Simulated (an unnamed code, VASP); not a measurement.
# Cross-check of CuF2 (CuF2 monolayer) between VASP and the unnamed code, part 2 of 2

One calculation is typed for both programs; each brings its own data sets. How far apart do they land? The cell is taken from a series of runs on this material, whose earlier steps may have relaxed, scaled, displaced or heated it; both programs get it as it stands.

VASP 6.6.1 and the unnamed code.

So far: The starting structure; the unnamed code: single point, r2SCAN, DFT+U.

**3. VASP: single point, r2SCAN, DFT+U**

Level of this step: r2SCAN, DFT+U (Cu d 3.9 eV), spin-polarised from a ferromagnetic start; plane waves and PAW (Cu, F) (VASP).

The same cell, functional, mesh and smearing now go to VASP, with its own data sets.

Lines of VASP's logs that name or quote its potential files are left out.

Contents of INCAR:

```
SYSTEM = CuF2
PREC = Accurate
ENCUT = 580
EDIFF = 1E-06
NELM = 200
ISMEAR = -1
SIGMA = 0.03
LREAL = .FALSE.
ALGO = Normal
METAGGA = R2SCAN
LASPH = .TRUE.
NBANDS = 36
ISPIN = 2
MAGMOM = 0.83 0.83 0.08 0.08 0.07 0.07
LDAU = .TRUE.
LDAUTYPE = 2
LDAUL = 2 -1
LDAUU = 3.9 0
LDAUJ = 0 0
LDAUPRINT = 1
LMAXMIX = 4
LORBIT = 11
LWAVE = .FALSE.
LCHARG = .FALSE.
ISIF = 2
GGA_COMPAT = .FALSE.
LMIXTAU = .TRUE.
KPAR = 2
```

Contents of POSCAR:

```
CuF2
1.0
    3.8447819400      0.0000000000      0.0000000000
    0.0000000000      7.4655960000      0.0000000000
    0.0000000000      0.0000000000     15.0000000000
Cu F
2 4
Direct
    0.0000000000      0.0000000000      0.5000000000
    0.0000000000      0.5000000000      0.5000000000
    0.5000000000      0.0000000000      0.5000000000
    0.5000000000      0.5000000000      0.5000000000
    0.0000000000      0.2500000000      0.5000000000
    0.0000000000      0.7500000000      0.5000000000
```

Contents of KPOINTS:

```
Automatic mesh
0
Gamma
7 4 1
0 0 0
```

Potentials, in the order of the species: Cu and F (PBE family, release 64).

Run with:

```
mpirun -np 2 vasp_std
```

Numbers of over 12 decimals in the logs are rounded to 6 here.

The log of the run:

```text
[banner, memory and clock lines left out]
running    2 mpi-ranks, on    1 nodes
 distrk:  each k-point on    1 cores,    2 groups
 distr:  one band on    1 cores,    1 groups

 POSCAR found type information on POSCAR CuF
 POSCAR found :  2 types and       6 ions
|                                                                             |
|               ----> ADVICE to this user running VASP <----                  |
|                                                                             |
|     You enforced a specific xc type in the INCAR file but a different       |
|     [... a line on the potential file left out ...]
|     I HOPE YOU KNOW WHAT YOU ARE DOING!                                     |
|                                                                             |

 LDA part: xc-table for (None), standard interpolation
 POSCAR, INCAR and KPOINTS ok, starting setup
 FFT: planning ... GRIDC
 FFT: planning ... GRID_SOFT
 FFT: planning ... GRID
 WAVECAR not read
 entering main loop
       N       E                     dE             d eps       ncg     rms          rms(c)
DAV:   1     0.550883279612E+03    0.55088E+03   -0.19594E+04  1728   0.121E+03
DAV:   2     0.572864382025E+02   -0.49360E+03   -0.43797E+03  2144   0.311E+02
DAV:   3    -0.531505157582E+02   -0.11044E+03   -0.10771E+03  2236   0.172E+02
DAV:   4    -0.587570802997E+02   -0.56066E+01   -0.55838E+01  2264   0.519E+01
DAV:   5    -0.588560569699E+02   -0.98977E-01   -0.98921E-01  2148   0.618E+00    0.148E+01
DAV:   6    -0.485567629383E+02    0.10299E+02   -0.33199E+01  2416   0.998E+01    0.530E+00
DAV:   7    -0.437088335693E+02    0.48479E+01   -0.54187E+00  2516   0.221E+01    0.371E+00
DAV:   8    -0.459475892087E+02   -0.22388E+01   -0.69409E-01  2380   0.182E+01    0.220E+00
DAV:   9    -0.427903744287E+02    0.31572E+01   -0.88513E-01  2372   0.141E+01    0.124E+00
DAV:  10    -0.428340830945E+02   -0.43709E-01   -0.22905E-01  2308   0.496E+00    0.492E-01
DAV:  11    -0.427504075135E+02    0.83676E-01   -0.42641E-02  2020   0.206E+00    0.169E-01
DAV:  12    -0.424358363259E+02    0.31457E+00   -0.57988E-02  2220   0.254E+00    0.125E-01
DAV:  13    -0.421821088678E+02    0.25373E+00   -0.54879E-02  1824   0.204E+00    0.113E-01
DAV:  14    -0.421498876020E+02    0.32221E-01   -0.83245E-02  1748   0.239E+00    0.122E-01
[...]
DAV:  31    -0.421283911238E+02   -0.49351E-03   -0.70328E-05  1728   0.784E-02    0.205E-03
DAV:  32    -0.421290477601E+02   -0.65664E-03   -0.10039E-04  1728   0.815E-02    0.116E-03
DAV:  33    -0.421290650461E+02   -0.17286E-04   -0.13697E-05  1736   0.352E-02    0.190E-03
DAV:  34    -0.421290634453E+02    0.16007E-05   -0.68995E-06  1568   0.274E-02    0.120E-03
DAV:  35    -0.421290549749E+02    0.84705E-05   -0.94640E-06  1720   0.303E-02    0.108E-03
DAV:  36    -0.421290632734E+02   -0.82986E-05   -0.11207E-05  1656   0.332E-02    0.536E-04
DAV:  37    -0.421290664550E+02   -0.31816E-05   -0.60810E-06  1592   0.249E-02    0.172E-04
DAV:  38    -0.421290664619E+02   -0.68367E-08   -0.11331E-06  1384   0.107E-02
   1 F= -.42129066E+02 E0= -.42129066E+02  d E =-.167092E-10  mag=     2.0000
```

Hardware: 2 MPI ranks of AMD EPYC 9R45 (Zen 5), shared host.

Parts of OUTCAR (step 3):

```text
ion  position               nearest neighbor table
   1  0.000  0.000  0.500-   5 1.87   6 1.87   3 1.92   3 1.92
   2  0.000  0.500  0.500-   5 1.87   6 1.87   4 1.92   4 1.92
   3  0.500  0.000  0.500-   1 1.92   1 1.92
   4  0.500  0.500  0.500-   2 1.92   2 1.92
   5  0.000  0.250  0.500-   1 1.87   2 1.87
   6  0.000  0.750  0.500-   1 1.87   2 1.87

  LATTYP: Found a simple orthorhombic cell.
 ALAT       =     3.8447819400
 B/A-ratio  =     1.9417475728
 C/A-ratio  =     3.9013916092

 Subroutine GETGRP returns: Found  8 space group operations
 (whereof  8 operations were pure point group operations)

The static configuration has the point symmetry D_2h.

 Found     12 irreducible k-points:

   k-points           NKPTS =     12   k-points in BZ     NKDIM =     12   number of bands    NBANDS=     36

   dimension x,y,z NGX =    30 NGY =   60 NGZ =  120
   dimension x,y,z NGXF=    60 NGYF=  120 NGZF=  240

   ENCUT  =  580.0 eV  42.63 Ry    6.53 a.u.   7.55 14.66 29.46*2*pi/ulx,y,z

   NELECT =      50.0000    total number of electrons

 k-points in reciprocal lattice and weights: Automatic mesh
   0.00000000  0.00000000  0.00000000       0.036
   0.14285714  0.00000000  0.00000000       0.071
   0.28571429  0.00000000  0.00000000       0.071
   0.42857143  0.00000000  0.00000000       0.071
   0.00000000  0.25000000  0.00000000       0.071
   0.14285714  0.25000000  0.00000000       0.143
   0.28571429  0.25000000  0.00000000       0.143
   0.42857143  0.25000000  0.00000000       0.143
   0.00000000  0.50000000  0.00000000       0.036
   0.14285714  0.50000000  0.00000000       0.071
   0.28571429  0.50000000  0.00000000       0.071
   0.42857143  0.50000000  0.00000000       0.071

atom =   1  type =  1  l = 2

 onsite density matrix

spin component  1

  0.9872 -0.0000  0.0000  0.0000  0.0000
 -0.0000  0.9813  0.0000 -0.0000  0.0000
  0.0000  0.0000  0.9686  0.0000  0.0012
  0.0000 -0.0000  0.0000  0.9797  0.0000
  0.0000  0.0000  0.0012  0.0000  1.0310

spin component  2

  0.9872 -0.0000 -0.0000 -0.0000 -0.0000
 -0.0000  0.9801 -0.0000 -0.0000 -0.0000
 -0.0000 -0.0000  0.9606  0.0000 -0.0162
 -0.0000 -0.0000  0.0000  0.9784 -0.0000
 -0.0000 -0.0000 -0.0162 -0.0000  0.1891

 occupancies and eigenvectors

  o =  0.1888  v =  0.0000  0.0000  0.0000  0.0000  0.0000  0.0000 -0.0000 -0.0210  0.0000 -0.9998      0.0000  0.0000  0.0000  0.0000  0.0000  0.0000  0.0000  0.0000  0.0000  0.0000
  o =  0.9610  v =  0.0000  0.0000  0.0000  0.0000  0.0000  0.0000  0.0000 -0.9998 -0.0000  0.0210      0.0000  0.0000  0.0000  0.0000  0.0000  0.0000  0.0000  0.0000  0.0000  0.0000
  o =  0.9685  v =  0.0000  0.0000  0.9998 -0.0000 -0.0188  0.0000  0.0000  0.0000  0.0000  0.0000      0.0000  0.0000  0.0000  0.0000  0.0000  0.0000  0.0000  0.0000  0.0000  0.0000
  o =  0.9784  v =  0.0000  0.0000  0.0000  0.0000  0.0000  0.0000 -0.0000 -0.0000  1.0000 -0.0000      0.0000  0.0000  0.0000  0.0000  0.0000  0.0000  0.0000  0.0000  0.0000  0.0000
  o =  0.9797  v =  0.0000 -0.0000 -0.0000 -1.0000 -0.0000  0.0000  0.0000  0.0000  0.0000  0.0000      0.0000  0.0000  0.0000  0.0000  0.0000  0.0000  0.0000  0.0000  0.0000  0.0000
  o =  0.9801  v =  0.0000  0.0000  0.0000  0.0000  0.0000  0.0000 -1.0000 -0.0000 -0.0000  0.0000      0.0000  0.0000  0.0000  0.0000  0.0000  0.0000  0.0000  0.0000  0.0000  0.0000
  o =  0.9813  v =  0.0000  1.0000 -0.0000 -0.0000  0.0000  0.0000  0.0000  0.0000  0.0000  0.0000      0.0000  0.0000  0.0000  0.0000  0.0000  0.0000  0.0000  0.0000  0.0000  0.0000
  o =  0.9872  v =  0.0000  0.0000  0.0000  0.0000  0.0000  1.0000  0.0000  0.0000  0.0000  0.0000      0.0000  0.0000  0.0000  0.0000  0.0000  0.0000  0.0000  0.0000  0.0000  0.0000
  o =  0.9872  v =  1.0000  0.0000  0.0000  0.0000  0.0000  0.0000  0.0000  0.0000  0.0000  0.0000      0.0000  0.0000  0.0000  0.0000  0.0000  0.0000  0.0000  0.0000  0.0000  0.0000
  o =  1.0310  v =  0.0000  0.0000 -0.0188 -0.0000 -0.9998  0.0000  0.0000  0.0000  0.0000  0.0000      0.0000  0.0000  0.0000  0.0000  0.0000  0.0000  0.0000  0.0000  0.0000  0.0000

atom =   2  type =  1  l = 2

 onsite density matrix

spin component  1

  0.9872 -0.0000 -0.0000  0.0000  0.0000
 -0.0000  0.9813  0.0000 -0.0000 -0.0000
 -0.0000  0.0000  0.9686  0.0000  0.0012
  0.0000 -0.0000  0.0000  0.9797 -0.0000
  0.0000 -0.0000  0.0012 -0.0000  1.0310

spin component  2

  0.9872 -0.0000 -0.0000 -0.0000  0.0000
 -0.0000  0.9801 -0.0000 -0.0000  0.0000
 -0.0000 -0.0000  0.9606  0.0000 -0.0162
 -0.0000 -0.0000  0.0000  0.9784  0.0000
  0.0000  0.0000 -0.0162  0.0000  0.1891

 occupancies and eigenvectors

  o =  0.1888  v =  0.0000  0.0000  0.0000  0.0000  0.0000  0.0000 -0.0000  0.0210  0.0000  0.9998      0.0000  0.0000  0.0000  0.0000  0.0000  0.0000  0.0000  0.0000  0.0000  0.0000
  o =  0.9610  v =  0.0000  0.0000  0.0000  0.0000  0.0000  0.0000 -0.0000 -0.9998  0.0000  0.0210      0.0000  0.0000  0.0000  0.0000  0.0000  0.0000  0.0000  0.0000  0.0000  0.0000
  o =  0.9685  v =  0.0000 -0.0000  0.9998  0.0000 -0.0188  0.0000  0.0000  0.0000  0.0000  0.0000      0.0000  0.0000  0.0000  0.0000  0.0000  0.0000  0.0000  0.0000  0.0000  0.0000
  o =  0.9784  v =  0.0000  0.0000  0.0000  0.0000  0.0000  0.0000  0.0000  0.0000  1.0000  0.0000      0.0000  0.0000  0.0000  0.0000  0.0000  0.0000  0.0000  0.0000  0.0000  0.0000
  o =  0.9797  v =  0.0000  0.0000  0.0000 -1.0000  0.0000  0.0000  0.0000  0.0000  0.0000  0.0000      0.0000  0.0000  0.0000  0.0000  0.0000  0.0000  0.0000  0.0000  0.0000  0.0000
  o =  0.9801  v =  0.0000  0.0000  0.0000  0.0000  0.0000  0.0000  1.0000 -0.0000 -0.0000  0.0000      0.0000  0.0000  0.0000  0.0000  0.0000  0.0000  0.0000  0.0000  0.0000  0.0000
  o =  0.9813  v =  0.0000  1.0000  0.0000  0.0000  0.0000  0.0000  0.0000  0.0000  0.0000  0.0000      0.0000  0.0000  0.0000  0.0000  0.0000  0.0000  0.0000  0.0000  0.0000  0.0000
  o =  0.9872  v =  0.0000  0.0000  0.0000  0.0000  0.0000  1.0000  0.0000  0.0000  0.0000  0.0000      0.0000  0.0000  0.0000  0.0000  0.0000  0.0000  0.0000  0.0000  0.0000  0.0000
  o =  0.9872  v =  1.0000  0.0000  0.0000  0.0000  0.0000  0.0000  0.0000  0.0000  0.0000  0.0000      0.0000  0.0000  0.0000  0.0000  0.0000  0.0000  0.0000  0.0000  0.0000  0.0000
  o =  1.0310  v =  0.0000  0.0000 -0.0188 -0.0000 -0.9998  0.0000  0.0000  0.0000  0.0000  0.0000      0.0000  0.0000  0.0000  0.0000  0.0000  0.0000  0.0000  0.0000  0.0000  0.0000

 average (electrostatic) potential at core
       1 -81.8701       2 -81.8701       3 -87.1968       4 -87.1968       5 -87.5642
       6 -87.5642

 E-fermi :  -5.3982

 spin component 1
 k-point     1 :       0.0000    0.0000    0.0000
  band No.  band energies     occupation
    ...
     22      -7.8429      1.00000
     23      -7.7418      1.00000
     24      -7.5164      1.00000
     25      -7.4606      1.00000
     26      -7.4086      1.00000
     27      -0.9631      0.00000
     28       0.9737      0.00000
     29       1.3605      0.00000
     30       1.7221      0.00000
     31       2.4794      0.00000
    ...

 k-point     2 :       0.1429    0.0000    0.0000
  band No.  band energies     occupation
    ...
     22      -7.7569      1.00000
     23      -7.5561      1.00000
     24      -7.4627      1.00000
     25      -7.4574      1.00000
     26      -7.3549      1.00000
     27      -0.6323      0.00000
     28       1.1369      0.00000
     29       1.5747      0.00000
     30       1.9308      0.00000
     31       2.5408      0.00000
    ...

 k-point     3 :       0.2857    0.0000    0.0000
  band No.  band energies     occupation
    ...
     22      -7.5510      1.00000
     23      -7.4501      1.00000
     24      -7.3467      1.00000
     25      -7.1621      1.00000
     26      -6.6307      1.00000
     27       0.2329      0.00000
     28       1.6043      0.00000
     29       2.2093      0.00000
     30       2.5489      0.00000
     31       2.6788      0.00000
    ...

 k-point     4 :       0.4286    0.0000    0.0000
  band No.  band energies     occupation
    ...
     22      -7.3804      1.00000
     23      -7.3643      1.00000
     24      -7.2577      1.00000
     25      -6.9648      1.00000
     26      -6.0521      1.00000
     27       1.2786      0.00000
     28       2.2356      0.00000
     29       2.7873      0.00000
     30       3.1367      0.00000
     31       3.4304      0.00000
    ...

 k-point     5 :       0.0000    0.2500    0.0000
  band No.  band energies     occupation
    ...
     22      -7.8092      1.00000
     23      -7.6910      1.00000
     24      -7.5770      1.00000
     25      -7.5386      1.00000
     26      -7.4556      1.00000
     27      -0.6883      0.00000
     28       1.0378      0.00000
     29       1.1068      0.00000
     30       1.5350      0.00000
     31       2.0680      0.00000
    ...

 k-point     6 :       0.1429    0.2500    0.0000
  band No.  band energies     occupation
    ...
     22      -7.7574      1.00000
     23      -7.7361      1.00000
     24      -7.5309      1.00000
     25      -7.4335      1.00000
     26      -7.3056      1.00000
     27      -0.3836      0.00000
     28       1.2553      0.00000
     29       1.2662      0.00000
     30       1.7483      0.00000
     31       2.1786      0.00000
    ...

  Total       -5.1215751     -1.2085727     -0.1777325     -0.0000000      0.0000000      0.0000000
  in kB      -19.0584102     -4.4973421     -0.6613782     -0.0000000      0.0000000      0.0000000
  external PRESSURE =      -8.0723768 kB  Pullay stress =       0.0000000 kB

  energy-cutoff  :      580.00
  volume of cell :      430.55
      direct lattice vectors                 reciprocal lattice vectors
     3.844781940  0.000000000  0.000000000     0.260092774  0.000000000  0.000000000
     0.000000000  7.465596000  0.000000000     0.000000000  0.133947779  0.000000000
     0.000000000  0.000000000 15.000000000     0.000000000  0.000000000  0.066666667

 POSITION                                       TOTAL-FORCE (eV/Angst)
 -----------------------------------------------------------------------------------
      0.00000      0.00000      7.50000        -0.000000      0.000000      0.000000
      0.00000      3.73280      7.50000        -0.000000      0.000000      0.000000
      1.92239      0.00000      7.50000         0.000000      0.000000      0.000000
      1.92239      3.73280      7.50000         0.000000     -0.000000      0.000000
      0.00000      1.86640      7.50000         0.000000      0.000000     -0.000000
      0.00000      5.59920      7.50000         0.000000     -0.000000     -0.000000
 -----------------------------------------------------------------------------------
    total drift:                               -0.000000      0.000000      0.000000

  FREE ENERGIE OF THE ION-ELECTRON SYSTEM (eV)
  ---------------------------------------------------
  free  energy   TOTEN  =       -42.1290664619 eV

  energy  without entropy=      -42.1290664619  energy(sigma->0) =      -42.12906646

 total charge
# of ion       s       p       d       tot
------------------------------------------
    1        0.303   0.337   9.025   9.666
    2        0.303   0.337   9.025   9.666
    3        1.729   4.389   0.000   6.118
    4        1.729   4.389   0.000   6.118
    5        1.729   4.407   0.000   6.136
    6        1.729   4.407   0.000   6.136
--------------------------------------------------
tot          7.522  18.268  18.050  43.840

 magnetization (x)
# of ion       s       p       d       tot
------------------------------------------
    1        0.007   0.008   0.852   0.868
    2        0.007   0.008   0.852   0.868
    3        0.005   0.068   0.000   0.073
    4        0.005   0.068   0.000   0.073
    5        0.005   0.062   0.000   0.067
    6        0.005   0.062   0.000   0.067
--------------------------------------------------
tot          0.035   0.276   1.705   2.016

[... 6 further parts left out ...]
```

The magnetic state follows from one typed start and may not be the lowest.

**4. Side by side**

Known differences besides the potentials themselves: VASP starts from the moments at which the unnamed code ended; U acts on the PAW sphere in VASP and on atomic orbitals in the unnamed code, so only states and trends compare; VASP keeps PBE cores, the unnamed code makes them for the functional; the data sets hold 66 valence electrons in the unnamed code (on its default PAW (the set named soft_2) files) and 50 in VASP; the cutoff is 500 eV in the unnamed code and 580 eV in VASP; site moments are counted in spheres of each program's own size. Total energies have different zeros and are not compared.

Compared:

| quantity | unnamed code | VASP | difference |
| --- | --- | --- | --- |
| gap on the k mesh (eV) | 1.687 | 2.084 | -0.397 |
| total moment (μB) | 2.00 | 2.00 | 0.00 |
| moment on Cu1 (μB) | 0.83 | 0.87 | -0.04 |
| moment on Cu2 (μB) | 0.83 | 0.87 | -0.04 |
| moment on F3 (μB) | 0.08 | 0.07 | +0.01 |
| moment on F4 (μB) | 0.08 | 0.07 | +0.01 |
| moment on F5 (μB) | 0.07 | 0.07 | +0.01 |
| moment on F6 (μB) | 0.07 | 0.07 | +0.01 |

A gap on the mesh is an upper bound, since the band edges may lie between its points. Where the cell holds vacuum, a pressure given here is an average over it and none of the material.

**5. Other set-ups**

Further runs change the set-up of one program: the unnamed code's method, potentials or start, or VASP's data sets, cutoff or form of LDA. The table gives the unnamed code less VASP for each quantity, since a change that brings one quantity closer may part another.

| run | gap on the k mesh (eV) | total moment (μB) |
| --- | --- | --- |
| as above | -0.40 | 0 |
| VASP with the data sets Cu_sv_GW and F and a cutoff of 670 eV | -0.70 | 0 |

**6. Results**

| Quantity | Value |
| --- | --- |
| difference in gap on the k mesh (single point, r2SCAN, DFT+U) | -0.40 eV |

**Reading.** The difference in gap on the k mesh is -0.40 eV (single point, r2SCAN, DFT+U). The data sets hold unlike numbers of valence electrons (66 in the unnamed code and 50 in VASP), so part of the differences may come from the potentials. Single point, r2SCAN, DFT+U, VASP with the data sets Cu_sv_GW and F and a cutoff of 670 eV: the difference in gap on the k mesh goes from -0.40 to -0.70 eV. How closely two codes agree says nothing of how well the functional describes the real material.

[Lines on the potential files, build, host, timing and source positions are cut from VASP's logs without a mark.]

[Logs are printed without paths, hosts, clocks, repeated set-up lines and the standing remarks that a program may print on its own settings, such as how far it seeks lower states.]

[Hosts, paths, dates, database ids (printed as entryN), source tags and the programs' standing remarks are cut or masked in the printed files.]

[VASP runs that did not converge can be left out without a line of their own.]
